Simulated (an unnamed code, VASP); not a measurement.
# Cross-check of SrLiH3 between VASP and the unnamed code, part 3 of 3

Aim: how closely do two programs agree when they are given the same cell, functional and k mesh? The cell is taken from a series of runs on this material, whose earlier steps may have relaxed, scaled, displaced or heated it; both programs get it as it stands.

VASP 6.6.1 and the unnamed code.

So far: The starting structure; the unnamed code: zone-centre phonons, PBEsol; VASP: zone-centre phonons, PBEsol.

## Step 3: VASP: zone-centre phonons, PBEsol (continued)

Level of this step: PBEsol; plane waves and PAW (Li_sv, Sr_sv, H) (VASP).

Numbers of over 12 decimals in the logs are rounded to 6 here.

OUTCAR, selected parts (step 3):

```text
ion  position               nearest neighbor table
   1  0.500  0.000  0.000-   3 3.83   4 3.83   3 3.83   4 3.83   4 3.83   4 3.83   3 3.83   3 3.83

  LATTYP: Found a simple tetragonal cell.
 ALAT       =     6.2520537932
 C/A-ratio  =     0.7092830729

 Subroutine GETGRP returns: Found 16 space group operations
 (whereof  8 operations were pure point group operations)

The static configuration has the point symmetry C_4h.
 The point group associated with its full space group is D_4h.

 Found     24 irreducible k-points:

   k-points           NKPTS =     24   k-points in BZ     NKDIM =     24   number of bands    NBANDS=     26

   dimension x,y,z NGX =    56 NGY =   56 NGZ =   40
   dimension x,y,z NGXF=   112 NGYF=  112 NGZF=   80

   ENCUT  =  750.0 eV  55.12 Ry    7.42 a.u.  13.96 13.96  9.90*2*pi/ulx,y,z

   NELECT =      32.0000    total number of electrons

 k-points in reciprocal lattice and weights: Automatic mesh
   0.00000000  0.00000000  0.00000000       0.010
   0.25000000  0.00000000  0.00000000       0.042
   0.50000000  0.00000000  0.00000000       0.021
   0.25000000  0.25000000  0.00000000       0.042
   0.50000000  0.25000000  0.00000000       0.042
   0.50000000  0.50000000  0.00000000       0.010
   0.00000000  0.00000000  0.16666667       0.021
   0.25000000  0.00000000  0.16666667       0.083
   0.50000000  0.00000000  0.16666667       0.042
[...]
0.50000000  0.25000000  0.50000000       0.042
   0.50000000  0.50000000  0.50000000       0.010

 average (electrostatic) potential at core
       1 -66.3710       2 -66.3710       3 -39.8060       4 -39.8060       5 -34.3340
       6 -34.3340       7 -33.9333       8 -33.9333       9 -33.9333      10 -33.9333

  Total        0.0555846      0.0555846      0.1139134      0.0000000     -0.0000000      0.0000000
  in kB        0.5137806      0.5137806      1.0529251      0.0000000     -0.0000000      0.0000000
  external PRESSURE =       0.6934954 kB  Pullay stress =       0.0000000 kB

  energy-cutoff  :      750.00
  volume of cell :      173.34
      direct lattice vectors                 reciprocal lattice vectors
     6.252053793  0.000000000  0.000000000     0.159947440  0.000000000  0.000000000
     0.000000000  6.252053793  0.000000000     0.000000000  0.159947440  0.000000000
     0.000000000  0.000000000  4.434475926     0.000000000  0.000000000  0.225505791

 POSITION                                       TOTAL-FORCE (eV/Angst)
 -----------------------------------------------------------------------------------
      3.12603      0.00000      0.00000         0.000000      0.000000      0.000000
      0.00000      3.12603      0.00000         0.000000      0.000000      0.000000
[...]
0.000000  3.126027  0.000000     0.000000   -0.000000    0.005172
      0.000000  0.000000  2.217238     0.000000   -0.000000    0.071123
      3.126027  3.126027  2.217238     0.000000   -0.000000    0.071123
      0.000000  0.000000  0.000000    -0.000000   -0.000000   -0.703302
      3.126027  3.126027  0.000000     0.000000   -0.000000   -0.703302
      2.221932  0.904095  2.217238     0.000000    0.000000    0.011861
      4.030122  5.347959  2.217238    -0.000000   -0.000000    0.011861
      0.904095  4.030122  2.217238     0.000000    0.000000    0.011861
      5.347959  2.221932  2.217238    -0.000000    0.000000    0.011861

   2 f  =   44.227991 THz   277.892665 2PiTHz 1475.286989 cm-1   182.912192 meV
             X         Y         Z           dx          dy          dz
      3.126027  0.000000  0.000000     0.000000    0.000000   -0.000000
      0.000000  3.126027  0.000000     0.000000   -0.000000   -0.000000
      0.000000  0.000000  2.217238     0.000000   -0.000000    0.072000
      3.126027  3.126027  2.217238     0.000000    0.000000   -0.072000
      0.000000  0.000000  0.000000     0.000000   -0.000000   -0.703432
      3.126027  3.126027  0.000000     0.000000    0.000000    0.703432
      2.221932  0.904095  2.217238     0.000000    0.000000   -0.000000
      4.030122  5.347959  2.217238    -0.000000   -0.000000   -0.000000
      0.904095  4.030122  2.217238     0.000000   -0.000000    0.000000
      5.347959  2.221932  2.217238    -0.000000    0.000000    0.000000

   3 f  =   33.313323 THz   209.313784 2PiTHz 1111.212856 cm-1   137.772773 meV
             X         Y         Z           dx          dy          dz
      3.126027  0.000000  0.000000    -0.000000   -0.000000   -0.000000
      0.000000  3.126027  0.000000     0.000000   -0.000000   -0.000000
      0.000000  0.000000  2.217238     0.000000   -0.000000    0.000000
      3.126027  3.126027  2.217238     0.000000   -0.000000    0.000000
      0.000000  0.000000  0.000000    -0.000000   -0.000000    0.000000
      3.126027  3.126027  0.000000     0.000000   -0.000000   -0.000000
      2.221932  0.904095  2.217238     0.353553    0.353553    0.000000
      4.030122  5.347959  2.217238    -0.353553   -0.353553   -0.000000
      0.904095  4.030122  2.217238     0.353553   -0.353553    0.000000
      5.347959  2.221932  2.217238    -0.353553    0.353553    0.000000

   4 f  =   31.246526 THz   196.327714 2PiTHz 1042.271920 cm-1   129.225190 meV
             X         Y         Z           dx          dy          dz
      3.126027  0.000000  0.000000    -0.021699   -0.014537   -0.000000
      0.000000  3.126027  0.000000     0.038810   -0.035309   -0.000000
      0.000000  0.000000  2.217238     0.001776   -0.060976   -0.000000
      3.126027  3.126027  2.217238     0.036049   -0.049211   -0.000000
      0.000000  0.000000  0.000000    -0.026675   -0.043059    0.000000
      3.126027  3.126027  0.000000     0.047497   -0.017597    0.000000
      2.221932  0.904095  2.217238     0.250501    0.183964   -0.000000
      4.030122  5.347959  2.217238     0.250501    0.183964    0.000000
      0.904095  4.030122  2.217238    -0.460603    0.428074   -0.000000
      5.347959  2.221932  2.217238    -0.460603    0.428074   -0.000000

   5 f  =   31.246526 THz   196.327714 2PiTHz 1042.271920 cm-1   129.225190 meV
             X         Y         Z           dx          dy          dz
      3.126027  0.000000  0.000000     0.035309    0.038810   -0.000000
      0.000000  3.126027  0.000000     0.014537   -0.021699   -0.000000
      0.000000  0.000000  2.217238     0.060976    0.001776   -0.000000
      3.126027  3.126027  2.217238     0.049211    0.036049    0.000000
      0.000000  0.000000  0.000000     0.043059   -0.026675    0.000000
      3.126027  3.126027  0.000000     0.017597    0.047497   -0.000000
      2.221932  0.904095  2.217238    -0.428074   -0.460603    0.000000
      4.030122  5.347959  2.217238    -0.428074   -0.460603    0.000000
      0.904095  4.030122  2.217238    -0.183964    0.250501   -0.000000
      5.347959  2.221932  2.217238    -0.183964    0.250501   -0.000000

   6 f  =   30.696371 THz   192.870985 2PiTHz 1023.920709 cm-1   126.949931 meV
             X         Y         Z           dx          dy          dz
      3.126027  0.000000  0.000000    -0.000000   -0.000000    0.000000
      0.000000  3.126027  0.000000    -0.000000    0.000000   -0.000000
      0.000000  0.000000  2.217238    -0.000000    0.000000    0.000000
      3.126027  3.126027  2.217238    -0.000000    0.000000    0.000000
      0.000000  0.000000  0.000000     0.000000    0.000000   -0.000000
      3.126027  3.126027  0.000000    -0.000000   -0.000000    0.000000
      2.221932  0.904095  2.217238    -0.353553   -0.353553   -0.000000
      4.030122  5.347959  2.217238     0.353553    0.353553   -0.000000
      0.904095  4.030122  2.217238     0.353553   -0.353553    0.000000
      5.347959  2.221932  2.217238    -0.353553    0.353553    0.000000

   7 f  =   25.186174 THz   158.249398 2PiTHz  840.120331 cm-1   104.161599 meV
             X         Y         Z           dx          dy          dz
      3.126027  0.000000  0.000000    -0.000000   -0.000000   -0.000000
      0.000000  3.126027  0.000000     0.000000    0.000000   -0.000000
      0.000000  0.000000  2.217238    -0.000000   -0.000000    0.000000
      3.126027  3.126027  2.217238     0.000000   -0.000000   -0.000000
      0.000000  0.000000  0.000000    -0.000000    0.000000   -0.000000
      3.126027  3.126027  0.000000     0.000000    0.000000    0.000000
      2.221932  0.904095  2.217238     0.353553   -0.353553    0.000000
      4.030122  5.347959  2.217238    -0.353553    0.353553    0.000000
      0.904095  4.030122  2.217238     0.353553    0.353553   -0.000000
      5.347959  2.221932  2.217238    -0.353553   -0.353553   -0.000000

   8 f  =   22.896838 THz   143.865076 2PiTHz  763.756305 cm-1    94.693671 meV
             X         Y         Z           dx          dy          dz
      3.126027  0.000000  0.000000    -0.000000   -0.000000    0.000000
      0.000000  3.126027  0.000000     0.000000    0.000000   -0.000000
      0.000000  0.000000  2.217238     0.000000    0.000000    0.000000
      3.126027  3.126027  2.217238     0.000000    0.000000    0.000000
      0.000000  0.000000  0.000000    -0.000000    0.000000    0.000000
      3.126027  3.126027  0.000000     0.000000   -0.000000    0.000000
      2.221932  0.904095  2.217238    -0.353553    0.353553   -0.000000
      4.030122  5.347959  2.217238     0.353553   -0.353553    0.000000
      0.904095  4.030122  2.217238     0.353553    0.353553   -0.000000
      5.347959  2.221932  2.217238    -0.353553   -0.353553   -0.000000

   9 f  =   12.542437 THz    78.806457 2PiTHz  418.370669 cm-1    51.871329 meV
             X         Y         Z           dx          dy          dz
      3.126027  0.000000  0.000000    -0.093140   -0.367672   -0.000000
      0.000000  3.126027  0.000000     0.011155    0.355854   -0.000000
      0.000000  0.000000  2.217238     0.075527   -0.023877   -0.000000
      3.126027  3.126027  2.217238     0.065709    0.044236   -0.000000
      0.000000  0.000000  0.000000    -0.044940    0.329815    0.000000
      3.126027  3.126027  0.000000     0.050039   -0.329080   -0.000000
      2.221932  0.904095  2.217238    -0.246732    0.170969   -0.000000
      4.030122  5.347959  2.217238    -0.246732    0.170969   -0.000000
      0.904095  4.030122  2.217238    -0.307539   -0.250866   -0.000000
      5.347959  2.221932  2.217238    -0.307539   -0.250866   -0.000000
    [... 271 further lines ...]
      0.904095  4.030122  2.217238    -0.016004    0.013819   -0.000000
      5.347959  2.221932  2.217238    -0.016004    0.013819    0.000000

 MACROSCOPIC STATIC DIELECTRIC TENSOR IONIC CONTRIBUTION
 ------------------------------------------------------
          32.146290    -0.000000     0.000000
          -0.000000    32.146290    -0.000000
           0.000000    -0.000000     0.540746
 ------------------------------------------------------

 ELASTIC MODULI CONTR FROM IONIC RELAXATION (kBar)
 Direction    XX          YY          ZZ          XY          YZ          ZX
 --------------------------------------------------------------------------------
 XX        -153.6899    112.2233    -17.5299     -0.0000     -0.0000      0.0000
 YY         112.2233   -153.6899    -17.5299     -0.0000      0.0000     -0.0000
 ZZ         -17.5299    -17.5299    -14.8214      0.0000     -0.0000      0.0000
 XY          -0.0000      0.0000      0.0000    -44.9964     -0.0000      0.0000
 YZ          -0.0000      0.0000     -0.0000     -0.0000     -0.0000     -0.0000
 ZX           0.0000     -0.0000      0.0000      0.0000     -0.0000     -0.0000
 --------------------------------------------------------------------------------

 PIEZOELECTRIC TENSOR IONIC CONTR  for field in x, y, z        (C/m^2)
          XX          YY          ZZ          XY          YZ          ZX
  --------------------------------------------------------------------------------
  x    -0.00000     0.00000     0.00000     0.00000     0.00000    -0.00000
  y     0.00000    -0.00000    -0.00000    -0.00000    -0.00000     0.00000
  z     0.00000    -0.00000     0.00000    -0.00000    -0.00000     0.00000
```

The dielectric response converges more slowly with the mesh than energies do, so tensor and charges may still move on a finer one. With imaginary modes the cell is no minimum, so the ionic parts of its dielectric, piezoelectric and elastic tensors have no meaning.

## Step 4: Comparison

Known differences besides the potentials themselves: fixed occupations in the unnamed code, narrow Gaussian smearing in VASP; VASP's response is taken on the typed mesh, the unnamed code refines its own for the field response alone; the cutoff is 420 eV in the unnamed code and 750 eV in VASP; the unnamed code makes its cores anew for this functional, VASP keeps those of its PBE data sets. Total energies have different zeros and are not compared.

Compared:

| quantity | unnamed code | VASP | difference |
| --- | --- | --- | --- |
| ε∞ xx | 3.84 | 3.86 | -0.58 % |
| ε∞ yy | 3.84 | 3.86 | -0.58 % |
| ε∞ zz | 4.01 | 4.04 | -0.66 % |
| Born charge of Li1 (mean of the diagonal) (e) | 1.30 | 1.30 | 0.00 |
| Born charge of Sr3 (mean of the diagonal) (e) | 1.79 | 1.80 | -0.01 |
| Born charge of H5 (mean of the diagonal) (e) | -1.03 | -1.04 | 0.00 |
| optical mode 1 to 2 (imaginary, printed as negative) (cm⁻¹) | -502.7 | -507.6 | +4.9 |
| optical mode 3 (imaginary, printed as negative) (cm⁻¹) | -474.7 | -477.1 | +2.4 |
| optical mode 4 to 5 (imaginary, printed as negative) (cm⁻¹) | -469.9 | -470.5 | +0.6 |
| optical mode 6 (imaginary, printed as negative) (cm⁻¹) | -451.5 | -453.1 | +1.6 |
| optical mode 7 to 8 (imaginary, printed as negative) (cm⁻¹) | -418.1 | -421.5 | +3.5 |
| optical mode 9 to 10 (cm⁻¹) | 44.1 | 44.3 | -0.2 |
| optical mode 11 (cm⁻¹) | 72.6 | 72.5 | +0.19 % |
| optical mode 12 (cm⁻¹) | 181.5 | 185.5 | -2.13 % |
| optical mode 13 to 14 (cm⁻¹) | 190.2 | 192.2 | -1.02 % |
| optical mode 15 to 16 (cm⁻¹) | 275.8 | 277.0 | -0.46 % |
| optical mode 17 (cm⁻¹) | 295.8 | 295.5 | +0.10 % |
| optical mode 18 to 19 (cm⁻¹) | 417.3 | 418.4 | -0.26 % |
| optical mode 20 (cm⁻¹) | 760.0 | 763.8 | -0.50 % |
| optical mode 21 (cm⁻¹) | 835.9 | 840.1 | -0.51 % |
| optical mode 22 (cm⁻¹) | 1012.5 | 1023.9 | -1.11 % |
| optical mode 23 to 24 (cm⁻¹) | 1032.6 | 1042.3 | -0.93 % |
| optical mode 25 (cm⁻¹) | 1101.8 | 1111.2 | -0.84 % |
| optical mode 26 (cm⁻¹) | 1460.1 | 1475.3 | -1.03 % |
| optical mode 27 (cm⁻¹) | 1461.4 | 1476.6 | -1.03 % |

Modes are paired by rising frequency, not by their patterns, so a pair may set unlike modes beside each other; they are those without the splitting of longitudinal modes.

## Step 5: What came out

| Property | Result |
| --- | --- |
| r.m.s. difference of the optical zone-centre modes, each program's sorted by frequency (zone-centre phonons, PBEsol) | 6.1 cm⁻¹ |
| difference in optical mode 12 (zone-centre phonons, PBEsol) | -2.1 % |

In words: The r.m.s. difference of the optical zone-centre modes, each program's sorted by frequency is 6.1 cm⁻¹ (zone-centre phonons, PBEsol). Among the rows given in per cent, the largest difference of the zone-centre phonons, PBEsol pair is in optical mode 12, -2.1 %. Such differences can come from data sets, numerical settings and the points named under the comparisons, not from the functional's error against experiment.

What the underlying runs cost (PBEsol, SrLiH3, 10 atoms, k-mesh 4×4×6):

| program | run | cutoff | hardware | wall time |
| --- | --- | --- | --- | --- |
| VASP | DFPT phonons and dielectric response | 750 eV | 2 MPI ranks of Intel Xeon Platinum 8559C (Emerald Rapids), shared host | not given |
| unnamed code | DFPT phonons | 420 eV | 4 threads of AMD EPYC 9R45 (Zen 5), overloaded host | 88 s |

[Lines on the potential files, build, host, timing and source positions are cut from VASP's logs without a mark.]

[Logs are printed without paths, hosts, clocks, repeated set-up lines and the standing remarks that a program may print on its own settings, such as how far it seeks lower states.]

[Hosts, paths, dates, database ids (printed as entryN), source tags and the programs' standing remarks are cut or masked in the printed files.]

[VASP runs that did not converge can be left out without a line of their own.]
